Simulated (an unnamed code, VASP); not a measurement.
# Cross-check of Ti9Al44O84 (glassy 29TiO2-71Al2O3 (mol %)) between VASP and the unnamed code

Wanted: the spread between two codes on one cell, functional and k mesh. Of the first pair: The structure shown is the start of the unnamed-code relaxation below; VASP solves that cell, so the two are compared at the walk's first step.

Method: plane waves, with VASP 6.6.1 beside it; PBE, in the unnamed code.

## 1. The starting structure

The cell holds 137 atoms: 9 Ti, 44 Al and 84 O. Cell: a = 11.800 Å, b = 11.609 Å, c = 11.503 Å, α = 88.0°, β = 89.4°, γ = 88.4°. As first built, before any earlier steps moved the atoms or strained the cell (in the runner's words): 137 atoms (9 Ti, 44 Al, 84 O) placed at random at 3.12 g/cm^3, melted at 4000 K for 10 ps at fixed volume with the Morse and Coulomb pair potential with partial charges (Pedone, Malavasi, Menziani, Cormack and Segre, J. Phys. Chem. B 110, 11780 (2006)). Quenched from 4000 K to 300 K at 1000 K/ps and fixed volume, held 10 ps at zero pressure.

## 2. The unnamed code: relaxation, PBE

The unnamed code runs on its default PAW (the set named soft_2) files.

The two programs are compared at the cell with which this relaxation starts, whose forces are those of its first step.

input.yaml

```yaml
crystal:
  lattice:
    - [11.79895, 0.15935, 0.05718]
    - [0.15742, 11.60637, 0.20422]
    - [0.05922, 0.20479, 11.50067]
  atoms:
    - { symbol: Ti, position: [0.36728, 0.73565, 0.83342] }
    - { symbol: Ti, position: [0.07146, 0.91486, 0.37785] }
    - { symbol: Ti, position: [0.39267, 0.20817, 0.40041] }
    - { symbol: Ti, position: [0.79741, 0.5792, 0.2057] }
    - { symbol: Ti, position: [0.028, 0.50611, 0.64068] }
    - { symbol: Ti, position: [0.00085, 0.81848, 0.87951] }
    - { symbol: Ti, position: [0.59251, 0.24541, 0.97803] }
    - { symbol: Ti, position: [0.42355, 0.79811, 0.37828] }
    - { symbol: Ti, position: [0.37335, 0.37564, 0.6639] }
    - { symbol: Al, position: [0.34417, 0.96853, 0.97411] }
    - { symbol: Al, position: [0.84711, 0.29268, 0.2943] }
    - { symbol: Al, position: [0.00606, 0.4653, 0.13046] }
    - { symbol: Al, position: [0.86326, 0.28256, 0.05641] }
    - { symbol: Al, position: [0.68843, 0.83307, 0.28085] }
    - { symbol: Al, position: [0.38937, 0.99009, 0.19585] }
    - { symbol: Al, position: [0.11311, 0.29574, 0.7611] }
    - { symbol: Al, position: [0.05922, 0.72347, 0.15852] }
    - { symbol: Al, position: [0.15682, 0.33514, 0.03072] }
    - { symbol: Al, position: [0.834, 0.71509, 0.68744] }
    - { symbol: Al, position: [0.59018, 0.89661, 0.73488] }
    - { symbol: Al, position: [0.36312, 0.26208, 0.14681] }
    - { symbol: Al, position: [0.2523, 0.52305, 0.19875] }
    - { symbol: Al, position: [0.83435, 0.9196, 0.51166] }
    - { symbol: Al, position: [0.76804, 0.06859, 0.67247] }
    - { symbol: Al, position: [0.13178, 0.7877, 0.65209] }
    - { symbol: Al, position: [0.69688, 0.10671, 0.162] }
    - { symbol: Al, position: [0.34434, 0.22414, 0.865] }
    - { symbol: Al, position: [0.39494, 0.46067, 0.95171] }
    - { symbol: Al, position: [0.95513, 0.13902, 0.43599] }
    - { symbol: Al, position: [0.53678, 0.6245, 0.20776] }
[... 101 atom lines left out ...]
    - { symbol: O, position: [0.00657, 0.32659, 0.0584] }
    - { symbol: O, position: [0.69409, 0.34083, 0.32956] }
    - { symbol: O, position: [0.72681, 0.82633, 0.43012] }
    - { symbol: O, position: [0.7254, 0.33951, 0.01523] }
    - { symbol: O, position: [0.7767, 0.55297, 0.36104] }
    - { symbol: O, position: [0.89491, 0.79757, 0.57999] }
kpoints:
  mp_grid: { grid: [1, 1, 1] }
hamiltonian:
  xc: pbe
scf:
  occupations: { method: fixed }
output:
  forces: true
  eigenvalues: true
  stress: true
relax:
  f_tol: 0.05
  max_steps: 70
```

Run with:

```console
$ dft run input.yaml --threads 4 --pin off --max-ram 8192MiB --backend cpu --events-out ev --progress --plain --runs-dir out
```

Numbers of over 12 decimals in the logs are rounded to 6 here.

What it wrote:

```text
Warning: output.stress: scf.convergence.dr2_threshold = 1e-7 eV (the SCF's general default) is looser than the 1.08e-8 eV advised for a printed stress (1e-10 eV for each atom of the cell: 137, of which 108 are counted). What an SCF threshold leaves in a stress goes as its square root, and in the free energy as the threshold itself, and one threshold admits the most on a small cell: [figures from the program's tests c [...]
Engine: dft, x86_64-unknown-linux-gnu
Pseudopotentials: kind: paw
Pseudopotential: Ti, paw, valence charge 12, recommended cutoff 420 eV (normal), Ti.paw
Pseudopotential: Al, paw, valence charge 3, recommended cutoff 420 eV (normal), Al.paw
Pseudopotential: O, paw, valence charge 6, recommended cutoff 420 eV (normal), O.paw
Functional definition: PBE
  parameter kappa = 0.804
  parameter beta = 0.066725
  exchange = pbe_x(kappa = kappa, mu = beta*pi^2/3)
  correlation = pbe_c(beta = beta)
Crystal: 137 atoms, lattice volume = 1574.119 Å³
Basis set: ecut = 420 eV, 30801 PW (Γ), exchange–correlation on 160×160×160 points (8 copies of the dense FFT grid, shifted against one another)
Bands: 509, of which v1, the nominal top of the filled ones, is band 372 counted from 1 (371 counted from 0)
Symmetry: 1 space group operations
Space group: P1 (ITA 1), of the structure as read, at distance tolerance 1.2e-4 Å
k-points: 1
Non-local potential: Ti, projectors of the file, l = 0: 3, l = 1: 2, l = 2: 3, l = 3: 1
Non-local potential: Al, projectors of the file, l = 0: 2, l = 1: 2, l = 2: 1
Non-local potential: O, projectors of the file, l = 0: 2, l = 1: 2, l = 2: 1
PAW form: soft (Blöchl's): semilocal exchange-correlation on the pseudo side does not see the compensation charge
PAW one-centre angular grid: Ti, 590 points (default); XC on 64 Gauss nodes
PAW one-centre angular grid: Al, 110 points (default); XC on 64 Gauss nodes
PAW one-centre angular grid: O, 110 points (default); XC on 64 Gauss nodes
Initial density: superposition of atomic densities (neutral atoms: chi_scale 0, normalization atom), corrected by the library's trained network
Initial wavefunctions: pseudopotential atomic-orbital guess
Functional: x = pbe(κ = 0.804, μ = 0.219515), c = pbe(β = 0.066725)
SCF iter   1: F=—  HF=-93992.664052 eV  |F-HF|=—  |Δ(HF+E_count)|=         —  Δρ=3.63e-3  dr2=3.28e-1  ethr=1.77e-3  ⟨swp⟩=4.0  Hψ=1788  notcnv=0  defer=133
preconditioner: auto → Resta (q_TF=auto, 2.408 Å⁻¹)  ε∞=4.2  [insulator: Δε(μ)=2.388 eV  Ē_g=13.550 eV  n_scr=374 (ndim 8)  ℏωp=24.3 eV  f_vac=0.063  ε∞_Penn≈4.2]
SCF iter   2: F=—  HF=-93992.620846 eV  |F-HF|=—  |Δ(HF+E_count)|=   4.32e-2  Δρ=2.09e-3  dr2=8.08e-2  ethr=4.40e-5  ⟨swp⟩=3.0  Hψ=957  notcnv=0  defer=134
SCF iter   3: F=—  HF=-93992.616017 eV  |F-HF|=—  |Δ(HF+E_count)|=   4.83e-3  Δρ=1.20e-3  dr2=3.87e-2  ethr=1.09e-5  ⟨swp⟩=2.0  Hψ=729  notcnv=0  defer=135
SCF iter   4: F=—  HF=-93992.612383 eV  |F-HF|=—  |Δ(HF+E_count)|=   3.63e-3  Δρ=7.50e-4  dr2=1.16e-2  ethr=5.20e-6  ⟨swp⟩=2.0  Hψ=879  notcnv=0  defer=135
SCF iter   5: F=—  HF=-93992.610698 eV  |F-HF|=—  |Δ(HF+E_count)|=   1.69e-3  Δρ=2.58e-4  dr2=1.14e-3  ethr=1.56e-6  ⟨swp⟩=2.0  Hψ=750  notcnv=0  defer=135
SCF iter   6: F=—  HF=-93992.610770 eV  |F-HF|=—  |Δ(HF+E_count)|=   7.19e-5  Δρ=1.74e-4  dr2=5.22e-4  ethr=1.53e-7  ⟨swp⟩=2.0  Hψ=748  notcnv=0  defer=135
SCF iter   7: F=—  HF=-93992.610750 eV  |F-HF|=—  |Δ(HF+E_count)|=   2.05e-5  Δρ=5.99e-5  dr2=6.26e-5  ethr=7.01e-8  ⟨swp⟩=2.0  Hψ=745  notcnv=0  defer=135
SCF iter   8: F=-93992.610763 eV  HF=-93992.610759 eV  |F-HF|=4.14e-6  |Δ(HF+E_count)|=   9.59e-6  Δρ=2.32e-5  dr2=1.00e-5  ethr=8.40e-9  ⟨swp⟩=17.0  Hψ=2810  notcnv=0
SCF 1 converged in 8 iterations: F = -93992.610763 eV  dr2 = 1.00e-5
  greatest PAW one-centre occupation: 0.999 electrons in one spin orbital (limit 2), on the Ti atom at site 8 (counted from 0), in its partial waves of l = 0
[...]
- { symbol: Al, position: [0.754042, 0.979278, 0.927809] }
    - { symbol: Al, position: [0.150142, 0.092405, 0.147866] }
    - { symbol: Al, position: [0.365652, 0.067593, 0.689263] }
    - { symbol: Al, position: [0.548665, 0.019589, 0.503069] }
    - { symbol: Al, position: [0.646748, 0.739185, 0.530792] }
    - { symbol: Al, position: [0.984416, 0.102477, 0.914131] }
    - { symbol: Al, position: [0.594148, 0.365893, 0.216434] }
    - { symbol: Al, position: [0.548467, 0.841501, 0.00301371] }
    - { symbol: Al, position: [0.667966, 0.490181, 0.453265] }
    - { symbol: Al, position: [0.339191, 0.732639, 0.118950] }
    - { symbol: Al, position: [0.211100, 0.574004, 0.488048] }
    - { symbol: Al, position: [0.114815, 0.361510, 0.369342] }
    - { symbol: Al, position: [0.856155, 0.300622, 0.777885] }
    - { symbol: Al, position: [0.593299, 0.570387, 0.716459] }
    - { symbol: Al, position: [0.061917, 0.036085, 0.664606] }
    - { symbol: Al, position: [0.412531, 0.451955, 0.386294] }
    - { symbol: Al, position: [0.156702, 0.567087, 0.879065] }
    - { symbol: Al, position: [0.210064, 0.177511, 0.546938] }
    - { symbol: Al, position: [0.752289, 0.695710, 0.934061] }
    - { symbol: Al, position: [0.678893, 0.244704, 0.454128] }
    - { symbol: Al, position: [0.646341, 0.327928, 0.707985] }
    - { symbol: Al, position: [0.378663, 0.680368, 0.598089] }
    - { symbol: Al, position: [0.690793, 0.474471, 0.938627] }
    - { symbol: O, position: [0.315155, 0.815490, 0.972560] }
    - { symbol: O, position: [0.405589, 0.215911, 0.712238] }
    - { symbol: O, position: [0.215682, 0.300388, 0.642528] }
    - { symbol: O, position: [0.902618, 0.023488, 0.622879] }
    - { symbol: O, position: [0.353730, 0.385407, 0.828122] }
    - { symbol: O, position: [0.417222, 0.340365, 0.496861] }
    - { symbol: O, position: [0.392433, 0.133020, 0.249156] }
    - { symbol: O, position: [0.764853, 0.215509, 0.692305] }
    - { symbol: O, position: [0.927163, 0.988386, 0.400301] }
    - { symbol: O, position: [0.535355, 0.529448, 0.384021] }
    - { symbol: O, position: [0.305090, 0.711432, 0.458426] }
    - { symbol: O, position: [0.071735, 0.898900, 0.749552] }
    - { symbol: O, position: [0.751339, 0.729532, 0.192464] }
    - { symbol: O, position: [0.861699, 0.745562, 0.838388] }
    - { symbol: O, position: [0.540961, 0.432950, 0.967978] }
    - { symbol: O, position: [0.590822, 0.237149, 0.828758] }
    - { symbol: O, position: [0.123307, 0.886058, 0.526642] }
    - { symbol: O, position: [0.272874, 0.503863, 0.360781] }
    - { symbol: O, position: [0.351542, 0.841786, 0.232891] }
    - { symbol: O, position: [0.471241, 0.944458, 0.395637] }
    - { symbol: O, position: [0.425053, 0.229302, 0.00292004] }
    - { symbol: O, position: [0.826155, 0.188567, 0.180597] }
    - { symbol: O, position: [0.529294, 0.433828, 0.699214] }
    - { symbol: O, position: [0.025748, 0.804249, 0.029363] }
[...]
- { symbol: O, position: [0.313209, 0.595287, 0.906602] }
    - { symbol: O, position: [0.097668, 0.700142, 0.826833] }
    - { symbol: O, position: [0.00681029, 0.328025, 0.057367] }
    - { symbol: O, position: [0.692968, 0.342831, 0.330998] }
    - { symbol: O, position: [0.726880, 0.824963, 0.431444] }
    - { symbol: O, position: [0.725761, 0.339373, 0.015497] }
    - { symbol: O, position: [0.774520, 0.552943, 0.361488] }
    - { symbol: O, position: [0.898223, 0.799509, 0.582323] }
```

Run time: 1.7 min. Hardware: 4 threads of Intel Xeon Platinum 8259CL at 2.50GHz (Skylake/Cascade Lake), shared host; peak memory 2.5 GiB.

## 3. VASP: single point, PBE, start cell, pair 1

The same cell, functional and mesh now go to VASP, with its own data sets.

Lines of VASP's logs that name or quote its potential files are left out.

INCAR

```
SYSTEM = Ti9Al44O84
PREC = Accurate
ENCUT = 520
EDIFF = 1E-06
NELM = 120
ISMEAR = 0
SIGMA = 0.01
LREAL = Auto
ALGO = Normal
GGA = PE
NBANDS = 467
LASPH = .TRUE.
LORBIT = 11
LWAVE = .FALSE.
LCHARG = .FALSE.
ISIF = 2
GGA_COMPAT = .FALSE.
EFERMI = MIDGAP
```

POSCAR

```
Ti9Al44O84
1.0
   11.7989500000      0.1593500000      0.0571800000
    0.1574200000     11.6063700000      0.2042200000
    0.0592200000      0.2047900000     11.5006700000
Ti Al O
9 44 84
Direct
    0.3672817790      0.7356475785      0.8334179556
    0.0714560438      0.9148626504      0.3778458901
    0.3926720121      0.2081726352      0.4004057154
    0.7974133852      0.5791997244      0.2057027751
    0.0280013634      0.5061128743      0.6406792396
    0.0008535086      0.8184771203      0.8795141326
    0.5925060244      0.2454077672      0.9780302653
    0.4235512461      0.7981081788      0.3782815860
    0.3733510168      0.3756424846      0.6639037622
    0.3441702717      0.9685257575      0.9741109008
    0.8471090879      0.2926791652      0.2943038417
    0.0060621690      0.4652977571      0.1304559002
    0.8632614779      0.2825592676      0.0564084053
    0.6884279061      0.8330669249      0.2808537907
    0.3893686893      0.9900895267      0.1958529212
    0.1131093708      0.2957436981      0.7610978863
    0.0592191135      0.7234734444      0.1585182519
    0.1568210394      0.3351366174      0.0307191992
    0.8339996571      0.7150919809      0.6874361072
    0.5901827094      0.8966074382      0.7348831139
    0.3631212627      0.2620777533      0.1468101604
    0.2523014122      0.5230484456      0.1987498512
    0.8343484504      0.9196040173      0.5116563142
    0.7680411024      0.0685913994      0.6724717494
    0.1317814777      0.7877018056      0.6520924670
    0.6968763181      0.1067067159      0.1619958634
    0.3443433812      0.2241429756      0.8649962104
    0.3949437401      0.4606663722      0.9517132333
    0.9551270326      0.1390196756      0.4359915760
    0.5367839669      0.6245033078      0.2077592547
[... 101 atom lines left out ...]
    0.0065709431      0.3265873285      0.0583990854
    0.6940897005      0.3408305423      0.3295640634
    0.7268059638      0.8263306134      0.4301217231
    0.7253994741      0.3395108100      0.0152327439
    0.7767022148      0.5529718475      0.3610363793
    0.8949100787      0.7975723993      0.5799878447
```

KPOINTS

```
Automatic mesh
0
Gamma
1 1 1
0 0 0
```

PAW data sets: Ti_sv, Al and O (PBE family, release 64).

Run with:

```console
$ export OMP_NUM_THREADS=3
$ mpirun -np 1 vasp_gam
```

What it wrote:

```text
[banner, memory and clock lines left out]
running    1 mpi-ranks, on    1 nodes
[...]
Offloading initialized ...    1 GPUs detected
[...]
LDA part: xc-table for (Slater+PW92), standard interpolation
 POSCAR, INCAR and KPOINTS ok, starting setup
[...]
entering main loop
       N       E                     dE             d eps       ncg     rms          rms(c)
DAV:   1     0.895401063342E+04    0.89540E+04   -0.42408E+05   934   0.168E+03
DAV:   2     0.951028182007E+02   -0.88589E+04   -0.83536E+04  1086   0.449E+02
DAV:   3    -0.115613553165E+04   -0.12512E+04   -0.12320E+04  1081   0.182E+02
DAV:   4    -0.123583192498E+04   -0.79696E+02   -0.79378E+02  1316   0.469E+01
[...]
DAV:  18    -0.104340207045E+04   -0.64728E-05   -0.51253E-05  1284   0.173E-02    0.153E-02
DAV:  19    -0.104340207115E+04   -0.69711E-06   -0.18374E-05  1100   0.102E-02    0.811E-03
DAV:  20    -0.104340207118E+04   -0.28616E-07   -0.51558E-06  1020   0.588E-03
   1 F= -.10434021E+04 E0= -.10434021E+04  d E =0.000000E+00
```

OUTCAR, selected parts (step 3):

```text
  Total        1.1176254      0.6330002      0.6065432    -21.5202687      0.7941742      1.0987799
  in kB        1.1375472      0.6442835      0.6173548    -21.9038693      0.8083304      1.1183657
  external PRESSURE =       0.7997285 kB  Pullay stress =       0.0000000 kB

 POSITION                                       TOTAL-FORCE (eV/Angst)
[...]
5.71680     11.12290      4.75620         0.032340     -0.000838      0.010316
      5.03180      2.72760      0.10310         0.079146     -0.027477     -0.062561
      9.77240      2.35260      2.15930        -0.072765     -0.049815     -0.037941
      6.37290      5.27250      8.15350        -0.109435      0.231844      0.038409
      0.46910      9.35290      0.50050        -0.009542     -0.006561      0.079188
      1.60990      0.46010      3.38180        -0.063417     -0.035405      0.021432
      1.19330      5.49190      5.69270         0.053483      0.070800     -0.034354
      5.96680     11.59620      7.68970         0.103558     -0.045939     -0.103831
      9.32180      6.76740      0.36580        -0.028727     -0.198830      0.050590
     11.61920      4.35960      8.19730        -0.089483      0.092391      0.066283
      1.52810      5.16740      2.74800         0.161809      0.017970      0.074320
      0.57090      1.00220      0.55570         0.030258     -0.009858      0.036128
      3.56020      9.14700      8.21210        -0.209801      0.058079     -0.059317
      5.62730      7.82980      8.57280         0.006571     -0.027987     -0.077066
[...]
-----------------------------------------------------------------------------------
    total drift:                               -0.068029      0.047451     -0.029786

  FREE ENERGIE OF THE ION-ELECTRON SYSTEM (eV)
  ---------------------------------------------------
  free  energy   TOTEN  =     -1043.4020711799 eV

  energy  without entropy=    -1043.4020711799  energy(sigma->0) =    -1043.40207118

[... 3 further parts left out ...]
[key lines of the parts left out:]
E-fermi :   4.7521
```

The run ends at a pressure of 0.08 GPa, with forces up to 0.55 eV/Å.

## 4. Comparison

Known differences besides the potentials themselves: fixed occupations in the unnamed code, narrow Gaussian smearing in VASP; the cutoff is 420 eV in the unnamed code and 520 eV in VASP (PREC = Accurate, projectors in real space). Total energies have different zeros and are not compared.

Forces on 9 of the 137 atoms, those with the largest forces and the largest differences (eV/Å; atoms numbered as in POSCAR):

| atom | unnamed code x, y, z | VASP x, y, z |
| --- | --- | --- |
| Ti5 | 0.400, -0.214, -0.116 | 0.449, -0.264, -0.181 |
| Al20 | 0.097, 0.169, 0.318 | 0.089, 0.173, 0.323 |
| Al44 | 0.242, -0.267, -0.009 | 0.253, -0.266, -0.006 |
| Al46 | 0.406, 0.118, 0.018 | 0.395, 0.108, 0.002 |
| Al50 | -0.345, -0.071, -0.024 | -0.364, -0.090, -0.024 |
| O63 | -0.350, -0.143, -0.012 | -0.340, -0.131, -0.015 |
| O69 | 0.061, 0.057, 0.011 | 0.059, 0.057, -0.130 |
| O89 | 0.102, 0.042, 0.001 | 0.075, -0.031, 0.099 |
| O124 | -0.246, 0.047, 0.035 | -0.351, 0.109, 0.065 |

The forces differ by 25 meV/Å r.m.s., which is 22.3 % of the r.m.s. force of 0.112 eV/Å (both taken over all components).

## 5. The unnamed code: relaxation, PBE

This run makes the geometry at which the two programs are then compared.

The structure compared here is the end of the unnamed-code relaxation.

This is the run of step 2 again, met here at its other cell.

[end of part 1 of 2]

[Lines on the potential files, build, host, timing and source positions are cut from VASP's logs without a mark.]

[Logs are printed without paths, hosts, clocks, repeated set-up lines and the standing remarks that a program may print on its own settings, such as how far it seeks lower states.]

[Hosts, paths, dates, database ids (printed as entryN), source tags and the programs' standing remarks are cut or masked in the printed files.]

[VASP runs that did not converge can be left out without a line of their own.]
